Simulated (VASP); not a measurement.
## MoW under changes of volume

One of the cells (16.148 Å³/atom); the others are scaled copies at fixed shape and fractional positions:

```
W Mo
1.0
     1.58974   -2.24910    0.00000
     1.58974    2.24910    0.00000
     0.00000    0.00000    4.51631
W Mo
1 1
Direct
  0.50000 0.50000 0.50000
  0.00000 0.00000 0.00000
```

The cell comes from a database or a generator and needn't be the stable form of this composition.

| Item | Value |
| --- | --- |
| Program | VASP 6.6.1 |
| Functional | PBE |
| Potentials or basis | VASP PAW PBE potentials, release 64 (W_sv, Mo_sv) |
| Cutoff | 520 eV |
| k mesh | 10 × 10 × 6 |
| Occupations | fermi-dirac, width 0.05 eV |
| Spin | no spin polarisation |

| volume (Å³/atom) | energy over the lowest point (meV/atom) | pressure (GPa) |
| --- | --- | --- |
| 14.881 | 78.09 | 23.9 |
| 15.198 | ? | ? |
| 15.515 | 13.06 | 9.4 |
| 16.148 | 0.00 | -2.4 |
| 16.465 | 9.82 | -7.5 |
| 16.781 | 29.11 | -12.0 |

What does the run at 15.198 Å³/atom give?

Energy over the lowest point 38.41 meV/atom; pressure 16.3 GPa.

Worked out: A Birch-Murnaghan fit of order 3 (a polynomial in V^(-2/3)) to the other rows has its minimum at 16.01 Å³/atom with B0 = V·E''(V) = 281 GPa and B' = 4.2 at fixed shape and positions, which overstates the stiffness. It gives 38.39 meV/atom at 15.198 Å³/atom, against the run's 38.41, and -dE/dV = 16.3 GPa, against 16.3.

Energies are extrapolated to zero smearing.

Timing: 6 timed runs behind this (PBE equation of state; inputs of 2 atoms) took 52 to 93 s of wall time each (median 63 s), on one MPI rank of Intel Xeon Platinum 8375C (Ice Lake). Launch command: `mpirun -np 1 vasp_std > vasp.out`. The hosts were shared, so the times are rough.
